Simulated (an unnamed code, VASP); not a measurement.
# SnO (Romarchite) in two plane-wave programs, part 2 of 2

One calculation is typed for both programs; each brings its own data sets. How far apart do they land? The structure shown is the start of the unnamed-code relaxation below; VASP solves that cell, so the two are compared at the walk's first step.

VASP 6.6.1 and the unnamed code.

So far. Step 3 (VASP: single point, PBEsol with D3(BJ), start cell …): The run ends at a pressure of 6.88 GPa, with forces up to 0.41 eV/Å.

## (6) VASP: single point, PBEsol with D3(BJ), start cell, pair 2

Level of this step: PBEsol with D3(BJ); plane waves and PAW (O, Sn_d) (VASP).

The same cell, functional, mesh and smearing now go to VASP, with its own data sets.

Input file INCAR:

```
SYSTEM = SnO
PREC = Accurate
ENCUT = 520
EDIFF = 1E-06
NELM = 120
ISMEAR = 1
SIGMA = 0.2
LREAL = .FALSE.
ALGO = Normal
GGA = PS
IVDW = 12
NBANDS = 26
LORBIT = 11
LWAVE = .FALSE.
LCHARG = .FALSE.
ISIF = 2
LASPH = .TRUE.
GGA_COMPAT = .FALSE.
KPAR = 2
```

Input file POSCAR:

```
SnO
1.0
    3.7116590000      0.0000000000      0.0000000000
    0.0000000000      3.7116590000      0.0000000000
    0.0000000000      0.0000000000      4.4201530000
O Sn
2 2
Direct
    1.0000000000      0.9999998653      0.0000000000
    0.5000000000      0.4999998653      0.0000000000
    0.5000000000      0.9999998653      0.2605608901
    1.0000000000      0.4999998653      0.7394391099
```

Input file KPOINTS:

```
Automatic mesh
0
Gamma
12 12 12
0 0 0
```

PAW data sets: O and Sn_d (PBE family, release 64).

The run is started by

```bash
> mpirun -np 2 vasp_std
```

Numbers of over 12 decimals in the logs are rounded to 6 here.

The log of the run:

```text
[banner, memory and clock lines left out]
running    2 mpi-ranks, on    1 nodes
[...]
[... a notice as in an earlier step ...]

 LDA part: xc-table for (Slater+PW92), standard interpolation
 POSCAR, INCAR and KPOINTS ok, starting setup
[...]
entering main loop
       N       E                     dE             d eps       ncg     rms          rms(c)
DAV:   1     0.401471943090E+03    0.40147E+03   -0.20356E+04 10422   0.248E+03
DAV:   2     0.294295999781E+02   -0.37204E+03   -0.36124E+03 10784   0.550E+02
DAV:   3    -0.247680469188E+02   -0.54198E+02   -0.53403E+02 11728   0.186E+02
DAV:   4    -0.270994062225E+02   -0.23314E+01   -0.23160E+01 12264   0.402E+01
[...]
DAV:  12    -0.240702708779E+02   -0.23332E-04   -0.21992E-04 10760   0.895E-02    0.265E-02
DAV:  13    -0.240702635047E+02    0.73732E-05   -0.28912E-05 14612   0.461E-02    0.172E-03
DAV:  14    -0.240702637684E+02   -0.26363E-06   -0.23286E-06 10138   0.979E-03
   1 F= -.25067335E+02 E0= -.25067103E+02  d E =-.695682E-03
```

From OUTCAR (step 6):

```text
 Edisp (eV)   -0.99707

  Total       2.01468     2.01468     1.89374     0.00000     0.00000     0.00000
  in kB      53.00811    53.00811    49.82624     0.00000     0.00000     0.00000
  external pressure =       51.95 kB  Pullay stress =        0.00 kB

 POSITION                                       TOTAL-FORCE (eV/Angst)
 -----------------------------------------------------------------------------------
      0.00000      3.71166      0.00000         0.000000     -0.000000     -0.000000
      1.85583      1.85583      0.00000         0.000000      0.000000     -0.000000
      1.85583      3.71166      1.15172         0.000000      0.000000      0.404886
      0.00000      1.85583      3.26843         0.000000      0.000000     -0.404886
 -----------------------------------------------------------------------------------
    total drift:                                0.000000      0.000498     -0.000001

  FREE ENERGIE OF THE ION-ELECTRON SYSTEM (eV)
  ---------------------------------------------------
  free  energy   TOTEN  =       -25.0673352743 eV

  energy  without entropy=      -25.0666395926  energy(sigma->0) =      -25.06710338

[... 1 part as in an earlier step ...]

[... 2 further parts left out ...]
[key lines of the parts left out:]
E-fermi :   8.8461
```

The run ends at a pressure of 5.19 GPa, with forces up to 0.40 eV/Å.

## (7) Differences

Forces (eV/Å; atoms numbered as in POSCAR):

```csv
atom,"unnamed code x, y, z","VASP x, y, z"
O1,"0.000, 0.000, 0.000","0.000, 0.000, 0.000"
O2,"0.000, 0.000, 0.000","0.000, 0.000, 0.000"
Sn3,"0.000, 0.000, 0.298","0.000, 0.000, 0.405"
Sn4,"0.000, 0.000, -0.298","0.000, 0.000, -0.405"
```

The forces differ by 44 meV/Å r.m.s., which is 26.5 % of the r.m.s. force of 0.165 eV/Å (both taken over all components).

## (8) the unnamed code: relaxation, PBEsol with D3(BJ)

The two programs are compared at the cell with which this relaxation starts, whose forces are those of its first step. The cell compared in this pair holds 62.19 Å³, against 60.89 Å³ for the pair before.

The structure compared here is the start of the unnamed-code relaxation; VASP solves that cell, so the two are compared at the walk's first step.

Input file input.yaml:

```yaml
crystal:
  lattice:
    - [3.7279234361, 0.0, 0.0]
    - [0.0, 3.7279234361, 0.0]
    - [0.0, 0.0, 4.4748944688]
  atoms:
    - { symbol: O, position: [0.0, 0.0, 0.0] }
    - { symbol: O, position: [0.5, 0.5, 0.0] }
    - { symbol: Sn, position: [0.5, 0.0, 0.2570152927] }
    - { symbol: Sn, position: [0.0, 0.5, 0.7429847073] }
kpoints:
  mp_grid: { grid: [12, 12, 12] }
hamiltonian:
  xc: pbesol
  dispersion: d3bj
  pseudopotentials: { kind: paw, paw: { folder: soft_1 }, xc_functional: pbe }
scf:
  occupations: { method: methfessel_paxton, width: 0.2 }
output:
  forces: true
  stress: true
  eigenvalues: true
relax:
  adjacent_minimum: "off"
  f_tol: 0.001
  max_steps: 60
  cell: { stress_tol: 0.01, fix: [volume] }
```

The run is started by

```bash
> dft run input.yaml --threads 4 --pin off --max-ram 16384MiB --backend cpu --events-out ev --progress --plain --runs-dir out
```

The log of the run:

```text
[...]
Crystal: 4 atoms, lattice volume = 62.189 Å³
Basis set: ecut = 420 eV, 1223 PW (Γ), exchange–correlation on 50×50×60 points (8 copies of the dense FFT grid, shifted against one another)
Bands: 24, of which v1, the nominal top of the filled ones, is band 20 counted from 1 (19 counted from 0)
Symmetry: 16 space group operations
[...]
k-points: 196 of 1728
[...]
--- Relaxed structure (5 steps of the walk, 5 accepted, 2 SCFs on fresh bases) ---
[...]
cell:  # Å, volume = 62.1895 Å³
    - [3.737798, 0, 0.0]
    - [0, 3.737798, 0.0]
    - [0.0, 0.0, 4.451282]
  atoms:
    - { symbol: O, position: [0, 0, 0] }
    - { symbol: O, position: [0.500000, 0.500000, 0] }
    - { symbol: Sn, position: [0.500000, 0, 0.260561] }
    - { symbol: Sn, position: [0, 0.500000, 0.739439] }
[key lines of the parts left out:]
SCF converged after 5 iterations
Free energy (F): -13022.468000 eV
Fermi energy:    11.703614 eV
P = ⅓ Tr σ = 2.1278 GPa (21.278 kbar)
```

Run time: 53 s. Hardware: 4 threads of Arm Neoverse N1, shared host; peak memory 0.61 GiB.

## (9) VASP: single point, PBEsol with D3(BJ), start cell, pair 3

The same cell, functional, mesh and smearing now go to VASP, with its own data sets.

INCAR is that of step 6.

Input file POSCAR:

```
SnO
1.0
    3.7279230000      0.0000000000      0.0000000000
    0.0000000000      3.7279230000      0.0000000000
    0.0000000000      0.0000000000      4.4748940000
O Sn
2 2
Direct
    0.0000000000      0.0000001341      0.0000000000
    0.5000000000      0.5000001341      0.0000000000
    0.5000000000      0.0000001341      0.2570152500
    0.0000000000      0.5000001341      0.7429847500
```

KPOINTS is that of step 6.

The run is started by

```bash
> mpirun -np 2 vasp_std
```

The log of the run:

```text
[... set-up lines as in an earlier step ...]
 entering main loop
       N       E                     dE             d eps       ncg     rms          rms(c)
DAV:   1     0.400676504220E+03    0.40068E+03   -0.20381E+04 10394   0.245E+03
DAV:   2     0.287550923007E+02   -0.37192E+03   -0.36135E+03 10768   0.546E+02
DAV:   3    -0.248353841657E+02   -0.53590E+02   -0.52762E+02 11646   0.185E+02
DAV:   4    -0.271637783918E+02   -0.23284E+01   -0.23154E+01 12198   0.403E+01
[...]
DAV:  12    -0.241160590949E+02   -0.27167E-04   -0.25143E-04 10732   0.950E-02    0.292E-02
DAV:  13    -0.241160498973E+02    0.91976E-05   -0.36975E-05 14478   0.531E-02    0.211E-03
DAV:  14    -0.241160502342E+02   -0.33692E-06   -0.31714E-06 10486   0.111E-02
   1 F= -.25091509E+02 E0= -.25091076E+02  d E =-.129839E-02
```

OUTCAR, selected parts (step 9):

```text
 Edisp (eV)   -0.97546

  Total       1.50918     1.50918     1.38703     0.00000    -0.00000     0.00000
  in kB      38.88090    38.88090    35.73375     0.00000    -0.00000     0.00000
  external pressure =       37.83 kB  Pullay stress =        0.00 kB

 POSITION                                       TOTAL-FORCE (eV/Angst)
 -----------------------------------------------------------------------------------
      0.00000      0.00000      0.00000         0.000000     -0.000000     -0.000000
      1.86396      1.86396      0.00000         0.000000     -0.000000     -0.000000
      1.86396      0.00000      1.15012         0.000000      0.000000      0.401992
      0.00000      1.86396      3.32478         0.000000      0.000000     -0.401992
 -----------------------------------------------------------------------------------
    total drift:                                0.000000     -0.000496      0.000001

  FREE ENERGIE OF THE ION-ELECTRON SYSTEM (eV)
  ---------------------------------------------------
  free  energy   TOTEN  =       -25.0915088835 eV

  energy  without entropy=      -25.0902104952  energy(sigma->0) =      -25.09107609

[... 1 part as in an earlier step ...]

[... 2 further parts left out ...]
[key lines of the parts left out:]
E-fermi :   8.5579
```

The run ends at a pressure of 3.78 GPa, with forces up to 0.40 eV/Å.

## (10) Side by side

Forces (eV/Å; atoms numbered as in POSCAR):

| atom | unnamed code x, y, z | VASP x, y, z |
| --- | --- | --- |
| O1 | 0.000, 0.000, 0.000 | 0.000, 0.000, 0.000 |
| O2 | 0.000, 0.000, 0.000 | 0.000, 0.000, 0.000 |
| Sn3 | 0.000, 0.000, 0.297 | 0.000, 0.000, 0.402 |
| Sn4 | 0.000, 0.000, -0.297 | 0.000, 0.000, -0.402 |

The forces differ by 43 meV/Å r.m.s., which is 26.0 % of the r.m.s. force of 0.164 eV/Å (both taken over all components).

## (11) Results

```json
{
  "r.m.s. force difference (single point, PBEsol with D3(BJ), start cell, pair 1)": "44 meV/Å",
  "r.m.s. force difference (single point, PBEsol with D3(BJ), start cell, pair 2)": "44 meV/Å",
  "r.m.s. force difference (single point, PBEsol with D3(BJ), start cell, pair 3)": "43 meV/Å"
}
```

What this shows: The r.m.s. force difference is 44 meV/Å (single point, PBEsol with D3(BJ), start cell, pair 1), beyond the 12 meV/Å picked in this series as the mark of a large difference. What causes the difference of the single point, PBEsol with D3(BJ), start cell, pair 1 pair stays open here. What causes the difference of the single point, PBEsol with D3(BJ), start cell, pair 2 pair stays open here. What causes the difference of the single point, PBEsol with D3(BJ), start cell, pair 3 pair stays open here. 7 further pairs of this series are not shown here. Such differences can come from data sets, numerical settings and the points named under the comparisons, not from the functional's error against experiment.

[Lines on the potential files, build, host, timing and source positions are cut from VASP's logs without a mark.]

[Logs are printed without paths, hosts, clocks, repeated set-up lines and the standing remarks that a program may print on its own settings, such as how far it seeks lower states.]

[Hosts, paths, dates, database ids (printed as entryN), source tags and the programs' standing remarks are cut or masked in the printed files.]

[VASP runs that did not converge can be left out without a line of their own.]
